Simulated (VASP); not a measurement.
# NaSe (Fm-3m) in VASP: notebook

The runs below take NaSe through single point, with PBEsol.

Program: VASP 6.6.1. These are calculated values, not measurements. Logs are shortened: lines on timing, memory, paths and dates and some standing lists are left out, and cuts for length are marked.

### Step 1. The cell of the first run

Symmetry: Fm-3m, No. 225, cubic system. Conventional cell: a = 5.936 Å, b = 5.936 Å, c = 5.936 Å, α = 90.00°, β = 90.00°, γ = 90.00°. Within 3.9 Å of Na (site symmetry m-3m) lie 6 Se at 2.97 Å. Se (site symmetry m-3m) has 6 Na at 2.97 Å within 3.9 Å.

### Step 2. Single point, PBEsol

The input, INCAR:

```
PREC = Accurate
ENCUT = 520
EDIFF = 1E-6
ISMEAR = -1
SIGMA = 0.01
LREAL = False
LASPH = True
NELM = 100
ALGO = Normal
ISIF = 2
LWAVE = False
LCHARG = True
GGA = PS
LELF = True
LVHAR = True
NBANDS = 14
```

The input, KPOINTS:

```
Automatic mesh
0
Gamma
  7 7 7
```

The input, POSCAR:

```
NaSe
1.0
    0.0000000000      2.9681063570      2.9681063570
    2.9681063570      0.0000000000      2.9681063570
    2.9681063570      2.9681063570      0.0000000000
Na Se
1 1
Direct
    0.0000000000      0.0000000000      0.0000000000
    0.5000000000      0.5000000000      0.5000000000
```

Potentials or basis: VASP PAW PBE potentials, release 64 (Na_pv, Se).

Run with:

```console
$ cat potpaw_PBE.64/Na_pv/POTCAR potpaw_PBE.64/Se/POTCAR > POTCAR
$ mpirun -np 1 vasp_std > vasp.out
```

OUTCAR:

```text
PREC = Accurate
   ENCUT = 520
   EDIFF = 1E-6
   ISMEAR = -1
   LREAL = False
   LASPH = True
   NELM = 100
   ISIF = 2
   GGA = PS

 ion  position               nearest neighbor table
   1  0.000  0.000  0.000-
   2  0.500  0.500  0.500-

  LATTYP: Found a face centered cubic cell.
 ALAT       =     5.9362127140

  Lattice vectors:

 A1 = (   0.0000000000,   2.9681063570,   2.9681063570)
 A2 = (   2.9681063570,   0.0000000000,   2.9681063570)
 A3 = (   2.9681063570,   2.9681063570,   0.0000000000)

Analysis of symmetry for initial positions (statically):
=====================================================================
 Subroutine PRICEL returns:
 Original cell was already a primitive cell.

 Routine SETGRP: Setting up the symmetry group for a
 face centered cubic supercell.

 Subroutine GETGRP returns: Found 48 space group operations
 (whereof 48 operations were pure point group operations)
 out of a pool of 48 trial point group operations.

The static configuration has the point symmetry O_h .

Analysis of symmetry for dynamics (positions and initial velocities):
=====================================================================
 Subroutine PRICEL returns:
 Original cell was already a primitive cell.

 Routine SETGRP: Setting up the symmetry group for a
 face centered cubic supercell.

 Subroutine GETGRP returns: Found 48 space group operations
 (whereof 48 operations were pure point group operations)
 out of a pool of 48 trial point group operations.

The dynamic configuration has the point symmetry O_h .

 Subroutine INISYM returns: Found 48 space group operations
 (whereof 48 operations are pure point group operations),
 and found     1 'primitive' translations

----------------------------------------------------------------------------------------

                                     Primitive cell

  volume of cell :      52.2960

  direct lattice vectors                    reciprocal lattice vectors
     0.000000000  2.968106357  2.968106357    -0.168457575  0.168457575  0.168457575
     2.968106357  0.000000000  2.968106357     0.168457575 -0.168457575  0.168457575
     2.968106357  2.968106357  0.000000000     0.168457575  0.168457575 -0.168457575

  length of vectors
     4.197536265  4.197536265  4.197536265     0.291777079  0.291777079  0.291777079

  position of ions in fractional coordinates (direct lattice)
     0.000000000  0.000000000  0.000000000
     0.500000000  0.500000000  0.500000000

  ion indices of the primitive-cell ions
   primitive index   ion index
                 1           1
                 2           2

----------------------------------------------------------------------------------------

 KPOINTS: Automatic mesh

Automatic generation of k-mesh.
 Grid dimensions read from file:
 generate k-points for:    7    7    7

 Generating k-lattice:

  Cartesian coordinates                     Fractional coordinates (reciprocal lattice)
    -0.024065368  0.024065368  0.024065368     0.142857143  0.000000000  0.000000000
     0.024065368 -0.024065368  0.024065368     0.000000000  0.142857143  0.000000000
     0.024065368  0.024065368 -0.024065368     0.000000000  0.000000000  0.142857143

  Length of vectors
     0.041682440  0.041682440  0.041682440

  Shift w.r.t. Gamma in fractional coordinates (k-lattice)
     0.000000000  0.000000000  0.000000000

 Subroutine IBZKPT returns following result:
 ===========================================

 Found     20 irreducible k-points:

 Following reciprocal coordinates:
            Coordinates               Weight
  0.000000  0.000000  0.000000      1.000000
  0.142857  0.000000  0.000000      8.000000
  0.285714  0.000000  0.000000      8.000000
  0.428571  0.000000  0.000000      8.000000
  0.142857  0.142857  0.000000      6.000000
  0.285714  0.142857  0.000000     24.000000
[... 12 lines left out ...]
 -0.428571  0.428571  0.142857     24.000000
 -0.285714  0.428571  0.142857     24.000000
   k-points           NKPTS =     20   k-points in BZ     NKDIM =     20   number of bands    NBANDS=     14
   number of dos      NEDOS =    301   number of ions     NIONS =      2
   total plane-waves  NPLWV =  32768
   dimension x,y,z NGX =    32 NGY =   32 NGZ =   32
   dimension x,y,z NGXF=    64 NGYF=   64 NGZF=   64
   ions per type =               1   1
   NGX,Y,Z   is equivalent  to a cutoff of  12.67, 12.67, 12.67 a.u.
   NGXF,Y,Z  is equivalent  to a cutoff of  25.35, 25.35, 25.35 a.u.
 SYSTEM =  unknown system
   PREC   = accura    normal or accurate (medium, high low for compatibility)
   ISTART =      0    job   : 0-new  1-cont  2-samecut
   ICHARG =      2    charge: 1-file 2-atom 10-const
   ISPIN  =      1    spin polarized calculation?
   LNONCOLLINEAR =      F non collinear calculations
   LSORBIT =      F    spin-orbit coupling
   LASPH  =      T    aspherical Exc in radial PAW
   ENCUT  =  520.0 eV  38.22 Ry    6.18 a.u.   7.80  7.80  7.80*2*pi/ulx,y,z
   NELM   =    100;   NELMIN=  2; NELMDL= -5     # of ELM steps
   EDIFF  = 0.1E-05   stopping-criterion for ELM
   LREAL  =      F    real-space projection
   EDIFFG = 0.1E-04   stopping-criterion for IOM
   NSW    =      0    number of steps for IOM
   IBRION =     -1    ionic relax: 0-MD 1-quasi-New 2-CG
   NFREE  =      0    steps in history (QN), initial steepest desc. (CG)
   ISIF   =      2    stress and relaxation
   ISYM   =      2    0-nonsym 1-usesym 2-fastsym
   POTIM  = 0.5000    time-step for ionic-motion
   TEBEG  =    0.0;   TEEND  =   0.0 temperature during run
   PSTRESS=    0.0 pullay stress
   NELECT =      13.0000    total number of electrons
   NUPDOWN=      -1.0000    fix difference up-down
   EMIN   =  10.00;   EMAX   =-10.00  energy-range for DOS
   EFERMI =   0.00;   METHOD = LEGACY
   ISMEAR =    -1;   SIGMA  =   0.01  broadening in eV -4-tet -1-fermi 0-gaus
   EFERMI_NEDOS =   21; number of points for ismear=-14 and -15
   IALGO  =     38    algorithm
   IMIX   =      4    mixing-type and parameters
     AMIX     =   0.40;   BMIX     =  1.00
     AMIX_MAG =   1.60;   BMIX_MAG =  1.00
  volume/ion in A,a.u.               =      26.15       176.46
  Fermi-wavevector in a.u.,A,eV,Ry     =   1.029358  1.945205 14.416436  1.059578
  Thomas-Fermi vector in A             =   2.163402
   LORBIT       =      0    0 simple, 1 ext, 2 COOP (PROOUT), +10 PAW based schemes
   GGA     = PS    functional components
   LHFCALC =     F    Hartree Fock is set to
   AEXX    =    0.0000 exact exchange contribution
   IVDW    =     0    specifies the selected vdW correction
   LEPSILON=     F    determine dielectric tensor
   LRPA    =     F    only Hartree local field effects (RPA)
 non-spin polarized calculation
  energy-cutoff  :      520.00
  volume of cell :       52.30
 maximum number of plane-waves:      1420
   NGX = 15   NGY = 15   NGZ = 15

 number of electron      13.0000008 magnetization

 Free energy of the ion-electron system (eV)
  ---------------------------------------------------
  ext. energy  EPLUGINS =         0.00000000
  ---------------------------------------------------
  free energy    TOTEN  =        -5.95202215 eV

  energy without entropy =       -5.95016786  energy(sigma->0) =       -5.95109501

 E-fermi :   0.0748     XC(G=0):  -8.3565

 val. band max:        0.0412086521   @ k =   0.4286   0.2857   0.1429
 cond. band min:       0.0759653609   @ k =  -0.1429   0.1429   0.0000
 fundamental gap:      0.0347567088
 Fermi energy:         0.0748068862

 k-point     1 :       0.0000    0.0000    0.0000
  band No.  band energies     occupation
      1     -21.8728      2.00000
      2     -21.8728      2.00000
      3     -21.8728      2.00000
      4     -11.3813      2.00000
      5       0.5494      0.00000
      6       0.5494      0.00000
      7       0.5494      0.00000
      8       3.9244      0.00000
      9       8.8171      0.00000
     10       8.8171      0.00000
     11       8.8171      0.00000
     12      11.1667      0.00000
     13      11.1667      0.00000
     14      11.5828      0.00000

 k-point     2 :       0.1429    0.0000    0.0000
  band No.  band energies     occupation
      1     -21.8761      2.00000
      2     -21.8731      2.00000
      3     -21.8731      2.00000
      4     -11.2973      2.00000
      5      -0.2326      2.00000
      6       0.4694      0.00000
      7       0.4694      0.00000
      8       4.7195      0.00000
      9       8.2746      0.00000
     10       9.0638      0.00000
     11       9.0638      0.00000
     12      10.6945      0.00000
     13      10.6945      0.00000
     14      12.6425      0.00000

 k-point     3 :       0.2857    0.0000    0.0000
  band No.  band energies     occupation
      1     -21.8834      2.00000
      2     -21.8736      2.00000
      3     -21.8736      2.00000
      4     -11.0968      2.00000
      5      -1.4307      2.00000
      6       0.3021      0.00000
      7       0.3021      0.00000
      8       5.4562      0.00000
      9       8.6012      0.00000
     10       8.9606      0.00000
     11       8.9606      0.00000
     12      11.2484      0.00000
     13      11.2484      0.00000
     14      12.1447      0.00000
[... 256 lines left out ...]
 k-point    19 :      -0.4286    0.4286    0.1429
  band No.  band energies     occupation
      1     -21.8844      2.00000
      2     -21.8792      2.00000
      3     -21.8778      2.00000
      4     -10.8056      2.00000
      5      -1.7224      2.00000
      6      -0.7466      2.00000
      7      -0.4739      2.00000
      8       6.2623      0.00000
      9       6.7819      0.00000
     10       9.1251      0.00000
     11      10.7864      0.00000
     12      12.7351      0.00000
     13      13.8702      0.00000
     14      15.0915      0.00000

 k-point    20 :      -0.2857    0.4286    0.1429
  band No.  band energies     occupation
      1     -21.8824      2.00000
      2     -21.8823      2.00000
      3     -21.8774      2.00000
      4     -10.7855      2.00000
      5      -1.4120      2.00000
      6      -1.3239      2.00000
      7      -0.4423      2.00000
      8       6.7056      0.00000
      9       7.8049      0.00000
     10       8.7273      0.00000
     11       9.5351      0.00000
     12      12.5682      0.00000
     13      13.2780      0.00000
     14      15.6025      0.00000

------------------------ aborting loop because EDIFF is reached ----------------------------------------

  FORCE on cell =-STRESS in cart. coord.  units (eV):
  Direction    XX          YY          ZZ          XY          YZ          ZX
  --------------------------------------------------------------------------------------
  -------------------------------------------------------------------------------------
  Total       -0.4192004     -0.4192004     -0.4192004     -0.0000000      0.0000000     -0.0000000
  in kB      -12.8429231    -12.8429231    -12.8429231     -0.0000000      0.0000000     -0.0000000
  external PRESSURE =     -12.8429231 kB  Pullay stress =       0.0000000 kB

 VOLUME and BASIS-vectors are now :
 -----------------------------------------------------------------------------
  energy-cutoff  :      520.00
  volume of cell :       52.30
      direct lattice vectors                 reciprocal lattice vectors
     0.000000000  2.968106357  2.968106357    -0.168457575  0.168457575  0.168457575
     2.968106357  0.000000000  2.968106357     0.168457575 -0.168457575  0.168457575
     2.968106357  2.968106357  0.000000000     0.168457575  0.168457575 -0.168457575

 POSITION                                       TOTAL-FORCE (eV/Angst)
 -----------------------------------------------------------------------------------
      0.00000      0.00000      0.00000         0.000000      0.000000      0.000000
      2.96811      2.96811      2.96811         0.000000      0.000000      0.000000
 -----------------------------------------------------------------------------------
    total drift:                                0.000000     -0.000000     -0.000000

  FREE ENERGIE OF THE ION-ELECTRON SYSTEM (eV)
  ---------------------------------------------------
  free  energy   TOTEN  =        -5.9520221501 eV

  energy  without entropy=       -5.9501678611  energy(sigma->0) =       -5.95109501
```

Run time: 16 s. Hardware: 1 thread of Intel Xeon Platinum 8375C at 2.90GHz (Ice Lake), shared host; peak memory 0.17 GiB.

Results:

| Quantity | Value |
| --- | --- |
| Free energy | -5.9520 eV |
| Pressure | -1.3 GPa |
| Band gap on the k mesh | zero (an odd number of electrons rules out a gap without spin polarisation) |

Levels at points of the mesh, in eV from the Fermi level:
| k point | band 4 | band 5 | band 6 | band 7 | band 8 | band 9 | band 10 | band 11 |
| --- | --- | --- | --- | --- | --- | --- | --- | --- |
| (0.00, 0.00, 0.00) | -11.46 | 0.47 | 0.47 | 0.47 | 3.85 | 8.74 | 8.74 | 8.74 |

Caveat: the PAW data sets were made with another functional, which shifts forces and pressure a little.

(Part 1 of 2 ends here.)

The gap in the log of VASP goes by the Fermi energy; the results here count the filled bands.